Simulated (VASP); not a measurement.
# RaF2 (Fm-3m) in VASP: a series of runs

Runs on RaF2. Level: PBE. Tasks: single point.

Everything below comes from runs of VASP 6.6.1. Logs are shortened: lines on timing, memory, paths and dates and some standing lists are left out, and cuts for length are marked.

**1. The cell of the first run**

Symmetry: Fm-3m, No. 225, cubic system. Conventional cell: a = 6.336 Å, b = 6.336 Å, c = 6.336 Å, α = 90.00°, β = 90.00°, γ = 90.00°. Within 3.6 Å of Ra (site symmetry m-3m) lie 8 F at 2.74 Å. F (site symmetry -43m) has 4 Ra at 2.74 Å and 6 F at 3.17 Å within 3.6 Å.

**2. Single point, PBE (strain hydro of -0.005)**

INCAR reads:

```
ALGO = Normal ; EDIFF = 1E-6
ENCUT = 520 ; GGA = PE
ISIF = 2 ; ISMEAR = 0
LASPH = T ; LCHARG = F
LREAL = F ; LWAVE = F
NBANDS = 19 ; NELM = 80
PREC = Accurate ; SIGMA = 0.01
```

KPOINTS reads:

```
k-points
0
Gamma
  6 6 6
```

POSCAR reads:

```
RaF2
1.0
    0.0000000000      3.1680800000      3.1680800000
    3.1680800000      0.0000000000      3.1680800000
    3.1680800000      3.1680800000      0.0000000000
Ra F
1 2
Direct
    0.0000000000      0.0000000000      0.0000000000
    0.2500000000      0.2500000000      0.2500000000
    0.7500000000      0.7500000000      0.7500000000
```

Potentials or basis: VASP PAW PBE potentials, release 64 (Ra_sv, F).

Run with:

```sh
$ cat potpaw_PBE.64/Ra_sv/POTCAR potpaw_PBE.64/F/POTCAR > POTCAR
$ mpirun -np 1 vasp_std > vasp.out
```

OUTCAR:

```text
EDIFF = 1E-6
   ENCUT = 520
   GGA = PE
   ISIF = 2
   ISMEAR = 0
   LASPH = T
   LREAL = F
   NELM = 80
   PREC = Accurate

 ion  position               nearest neighbor table
   1  0.000  0.000  0.000-   3 2.74   3 2.74   3 2.74   2 2.74   3 2.74   2 2.74   2 2.74   2 2.74

   2  0.250  0.250  0.250-   1 2.74   1 2.74   1 2.74   1 2.74
   3  0.750  0.750  0.750-   1 2.74   1 2.74   1 2.74   1 2.74

  LATTYP: Found a face centered cubic cell.
 ALAT       =     6.3361600000

  Lattice vectors:

 A1 = (   0.0000000000,   3.1680800000,   3.1680800000)
 A2 = (   3.1680800000,   0.0000000000,   3.1680800000)
 A3 = (   3.1680800000,   3.1680800000,   0.0000000000)

Analysis of symmetry for initial positions (statically):
=====================================================================
 Subroutine PRICEL returns:
 Original cell was already a primitive cell.

 Routine SETGRP: Setting up the symmetry group for a
 face centered cubic supercell.

 Subroutine GETGRP returns: Found 48 space group operations
 (whereof 48 operations were pure point group operations)
 out of a pool of 48 trial point group operations.

The static configuration has the point symmetry O_h .

Analysis of symmetry for dynamics (positions and initial velocities):
=====================================================================
 Subroutine PRICEL returns:
 Original cell was already a primitive cell.

 Routine SETGRP: Setting up the symmetry group for a
 face centered cubic supercell.

 Subroutine GETGRP returns: Found 48 space group operations
 (whereof 48 operations were pure point group operations)
 out of a pool of 48 trial point group operations.

The dynamic configuration has the point symmetry O_h .

 Subroutine INISYM returns: Found 48 space group operations
 (whereof 48 operations are pure point group operations),
 and found     1 'primitive' translations

----------------------------------------------------------------------------------------

                                     Primitive cell

  volume of cell :      63.5943

  direct lattice vectors                    reciprocal lattice vectors
     0.000000000  3.168080000  3.168080000    -0.157824297  0.157824297  0.157824297
     3.168080000  0.000000000  3.168080000     0.157824297 -0.157824297  0.157824297
     3.168080000  3.168080000  0.000000000     0.157824297  0.157824297 -0.157824297

  length of vectors
     4.480341703  4.480341703  4.480341703     0.273359702  0.273359702  0.273359702

  position of ions in fractional coordinates (direct lattice)
     0.000000000  0.000000000  0.000000000
     0.250000000  0.250000000  0.250000000
     0.750000000  0.750000000  0.750000000

  ion indices of the primitive-cell ions
   primitive index   ion index
                 1           1
                 2           2
                 3           3

----------------------------------------------------------------------------------------

 KPOINTS: k-points

Automatic generation of k-mesh.
 Grid dimensions read from file:
 generate k-points for:    6    6    6

 Generating k-lattice:

  Cartesian coordinates                     Fractional coordinates (reciprocal lattice)
    -0.026304050  0.026304050  0.026304050     0.166666667  0.000000000  0.000000000
     0.026304050 -0.026304050  0.026304050     0.000000000  0.166666667  0.000000000
     0.026304050  0.026304050 -0.026304050     0.000000000  0.000000000  0.166666667

  Length of vectors
     0.045559950  0.045559950  0.045559950

  Shift w.r.t. Gamma in fractional coordinates (k-lattice)
     0.000000000  0.000000000  0.000000000

 Subroutine IBZKPT returns following result:
 ===========================================

 Found     16 irreducible k-points:

 Following reciprocal coordinates:
            Coordinates               Weight
  0.000000  0.000000  0.000000      1.000000
  0.166667  0.000000  0.000000      8.000000
  0.333333  0.000000  0.000000      8.000000
  0.500000  0.000000  0.000000      4.000000
  0.166667  0.166667  0.000000      6.000000
  0.333333  0.166667  0.000000     24.000000
[... 8 lines left out ...]
 -0.333333  0.333333  0.166667     24.000000
 -0.333333  0.500000  0.166667     12.000000
   k-points           NKPTS =     16   k-points in BZ     NKDIM =     16   number of bands    NBANDS=     19
   number of dos      NEDOS =    301   number of ions     NIONS =      3
   total plane-waves  NPLWV =  46656
   dimension x,y,z NGX =    36 NGY =   36 NGZ =   36
   dimension x,y,z NGXF=    72 NGYF=   72 NGZF=   72
   ions per type =               1   2
   NGX,Y,Z   is equivalent  to a cutoff of  13.36, 13.36, 13.36 a.u.
   NGXF,Y,Z  is equivalent  to a cutoff of  26.72, 26.72, 26.72 a.u.
 SYSTEM =  unknown system
   PREC   = accura    normal or accurate (medium, high low for compatibility)
   ISTART =      0    job   : 0-new  1-cont  2-samecut
   ICHARG =      2    charge: 1-file 2-atom 10-const
   ISPIN  =      1    spin polarized calculation?
   LNONCOLLINEAR =      F non collinear calculations
   LSORBIT =      F    spin-orbit coupling
   LASPH  =      T    aspherical Exc in radial PAW
   ENCUT  =  520.0 eV  38.22 Ry    6.18 a.u.   8.33  8.33  8.33*2*pi/ulx,y,z
   NELM   =     80;   NELMIN=  2; NELMDL= -5     # of ELM steps
   EDIFF  = 0.1E-05   stopping-criterion for ELM
   LREAL  =      F    real-space projection
   EDIFFG = 0.1E-04   stopping-criterion for IOM
   NSW    =      0    number of steps for IOM
   IBRION =     -1    ionic relax: 0-MD 1-quasi-New 2-CG
   NFREE  =      0    steps in history (QN), initial steepest desc. (CG)
   ISIF   =      2    stress and relaxation
   ISYM   =      2    0-nonsym 1-usesym 2-fastsym
   POTIM  = 0.5000    time-step for ionic-motion
   TEBEG  =    0.0;   TEEND  =   0.0 temperature during run
   PSTRESS=    0.0 pullay stress
   NELECT =      24.0000    total number of electrons
   NUPDOWN=      -1.0000    fix difference up-down
   EMIN   =  10.00;   EMAX   =-10.00  energy-range for DOS
   EFERMI =   0.00;   METHOD = LEGACY
   ISMEAR =     0;   SIGMA  =   0.01  broadening in eV -4-tet -1-fermi 0-gaus
   EFERMI_NEDOS =   21; number of points for ismear=-14 and -15
   IALGO  =     38    algorithm
   IMIX   =      4    mixing-type and parameters
     AMIX     =   0.40;   BMIX     =  1.00
     AMIX_MAG =   1.60;   BMIX_MAG =  1.00
  volume/ion in A,a.u.               =      21.20       143.05
  Fermi-wavevector in a.u.,A,eV,Ry     =   1.183057  2.235654 19.043048  1.399625
  Thomas-Fermi vector in A             =   2.319299
   LORBIT       =      0    0 simple, 1 ext, 2 COOP (PROOUT), +10 PAW based schemes
   GGA     = PE    functional components
   LHFCALC =     F    Hartree Fock is set to
   AEXX    =    0.0000 exact exchange contribution
   IVDW    =     0    specifies the selected vdW correction
   LEPSILON=     F    determine dielectric tensor
   LRPA    =     F    only Hartree local field effects (RPA)
 non-spin polarized calculation
 Gauss-broadening in eV      SIGMA  =   0.01
  energy-cutoff  :      520.00
  volume of cell :       63.59
 maximum number of plane-waves:      1736
 NGX is ok and might be reduce to    36
   NGX = 17   NGY = 17   NGZ = 17

 number of electron      24.0000015 magnetization

 Free energy of the ion-electron system (eV)
  ---------------------------------------------------
  ext. energy  EPLUGINS =         0.00000000
  ---------------------------------------------------
  free energy    TOTEN  =       -16.30866927 eV

  energy without entropy =      -16.30866927  energy(sigma->0) =      -16.30866927

 E-fermi :  -0.8141     XC(G=0):  -8.8354

 val. band max:       -0.9261165733   @ k =   0.5000   0.3333   0.1667
 cond. band min:       5.2085139363   @ k =   0.0000   0.0000   0.0000
 fundamental gap:      6.1346305097
 Fermi energy:        -0.8140504948

 k-point     1 :       0.0000    0.0000    0.0000
  band No.  band energies     occupation
      1     -25.6578      2.00000
      2     -19.9882      2.00000
      3     -19.9356      2.00000
      4      -7.2110      2.00000
      5      -7.2110      2.00000
      6      -7.2110      2.00000
[... 11 lines left out ...]
     18      11.1324      0.00000
     19      12.1238      0.00000

 k-point     2 :       0.1667    0.0000    0.0000
  band No.  band energies     occupation
      1     -25.6297      2.00000
      2     -20.0260      2.00000
      3     -19.9574      2.00000
      4      -7.3095      2.00000
      5      -7.2736      2.00000
      6      -7.2736      2.00000
[... 11 lines left out ...]
     18      11.1815      0.00000
     19      11.5737      0.00000

 k-point     3 :       0.3333    0.0000    0.0000
  band No.  band energies     occupation
      1     -25.5717      2.00000
      2     -20.0991      2.00000
      3     -20.0021      2.00000
      4      -7.4782      2.00000
      5      -7.3908      2.00000
      6      -7.3908      2.00000
[... 11 lines left out ...]
     18      11.3990      0.00000
     19      11.5437      0.00000

 k-point     4 :       0.5000    0.0000    0.0000
  band No.  band energies     occupation
      1     -25.5421      2.00000
      2     -20.1370      2.00000
      3     -20.0251      2.00000
      4      -7.5515      2.00000
      5      -7.4460      2.00000
      6      -7.4460      2.00000
[... 231 lines left out ...]
     18      11.8045      0.00000
     19      12.3367      0.00000

 k-point    15 :      -0.3333    0.3333    0.1667
  band No.  band energies     occupation
      1     -25.5127      2.00000
      2     -20.1244      2.00000
      3     -20.0963      2.00000
      4      -7.7323      2.00000
      5      -7.4601      2.00000
      6      -7.4462      2.00000
[... 11 lines left out ...]
     18      11.8546      0.00000
     19      12.4216      0.00000

 k-point    16 :      -0.3333    0.5000    0.1667
  band No.  band energies     occupation
      1     -25.5028      2.00000
      2     -20.1602      2.00000
      3     -20.0796      2.00000
      4      -7.7989      2.00000
      5      -7.6132      2.00000
      6      -7.2743      2.00000
[... 11 lines left out ...]
     18      11.9952      0.00000
     19      12.4050      0.00000

------------------------ aborting loop because EDIFF is reached ----------------------------------------

  FORCE on cell =-STRESS in cart. coord.  units (eV):
  Direction    XX          YY          ZZ          XY          YZ          ZX
  --------------------------------------------------------------------------------------
  -------------------------------------------------------------------------------------
  Total        1.0801618      1.0801618      1.0801618      0.0000000      0.0000000      0.0000000
  in kB       27.2132846     27.2132846     27.2132846      0.0000000      0.0000000      0.0000000
  external PRESSURE =      27.2132846 kB  Pullay stress =       0.0000000 kB

 VOLUME and BASIS-vectors are now :
 -----------------------------------------------------------------------------
  energy-cutoff  :      520.00
  volume of cell :       63.59
      direct lattice vectors                 reciprocal lattice vectors
     0.000000000  3.168080000  3.168080000    -0.157824297  0.157824297  0.157824297
     3.168080000  0.000000000  3.168080000     0.157824297 -0.157824297  0.157824297
     3.168080000  3.168080000  0.000000000     0.157824297  0.157824297 -0.157824297

 POSITION                                       TOTAL-FORCE (eV/Angst)
 -----------------------------------------------------------------------------------
      0.00000      0.00000      0.00000        -0.000000     -0.000000     -0.000000
      1.58404      1.58404      1.58404        -0.000000     -0.000000     -0.000000
      4.75212      4.75212      4.75212         0.000000      0.000000      0.000000
 -----------------------------------------------------------------------------------
    total drift:                                0.000000      0.000000      0.000000

  FREE ENERGIE OF THE ION-ELECTRON SYSTEM (eV)
  ---------------------------------------------------
  free  energy   TOTEN  =       -16.3086692708 eV

  energy  without entropy=      -16.3086692708  energy(sigma->0) =      -16.30866927
```

Run time: 19 s. Hardware: 1 thread of AMD EPYC 9R45 (Zen 5), shared host; peak memory 0.19 GiB.

What came out:

```
Free energy            : -16.3087 eV
Pressure               : 2.7 GPa
Band gap on the k mesh : 6.13 eV (least direct gap 6.29 eV)
```

Caveat: the cell differs from its parent crystal (strain hydro of -0.005); spin-orbit coupling is left out, which moves the levels of the heavy elements. A k mesh can miss the band edges.

[end of part 1 of 2]
